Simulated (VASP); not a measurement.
Calculation: revTPSS meta-GGA, VASP's PBE PAW potentials (set 64) (plane waves; VASP). For the first row: Settings: 520 eV cut-off, 16×16×16 Γ-centred mesh, first-order Methfessel-Paxton smearing of 0.10 eV, potentials Pd.

```csv
system,energy (eV/atom)
Pd (fcc),9.6305
Pd atom,14.0373
```

Atoms are spin-polarised in a large box without symmetry, with the spin fixed by Hund's rule, and may not be in the lowest state of each functional; no zero-point energy is added.

The references average (1×(14.0373))/1 = 14.0373 eV, so the cohesive energy is 14.0373 − (9.6305) = 4.407 eV/atom. Measured: 3.930 eV/atom at 0 K (as given by Daniel Mejia-Rodriguez et al., Physical Review B (2018), arXiv:1807.09216; static lattice: zero-point vibration energy added).
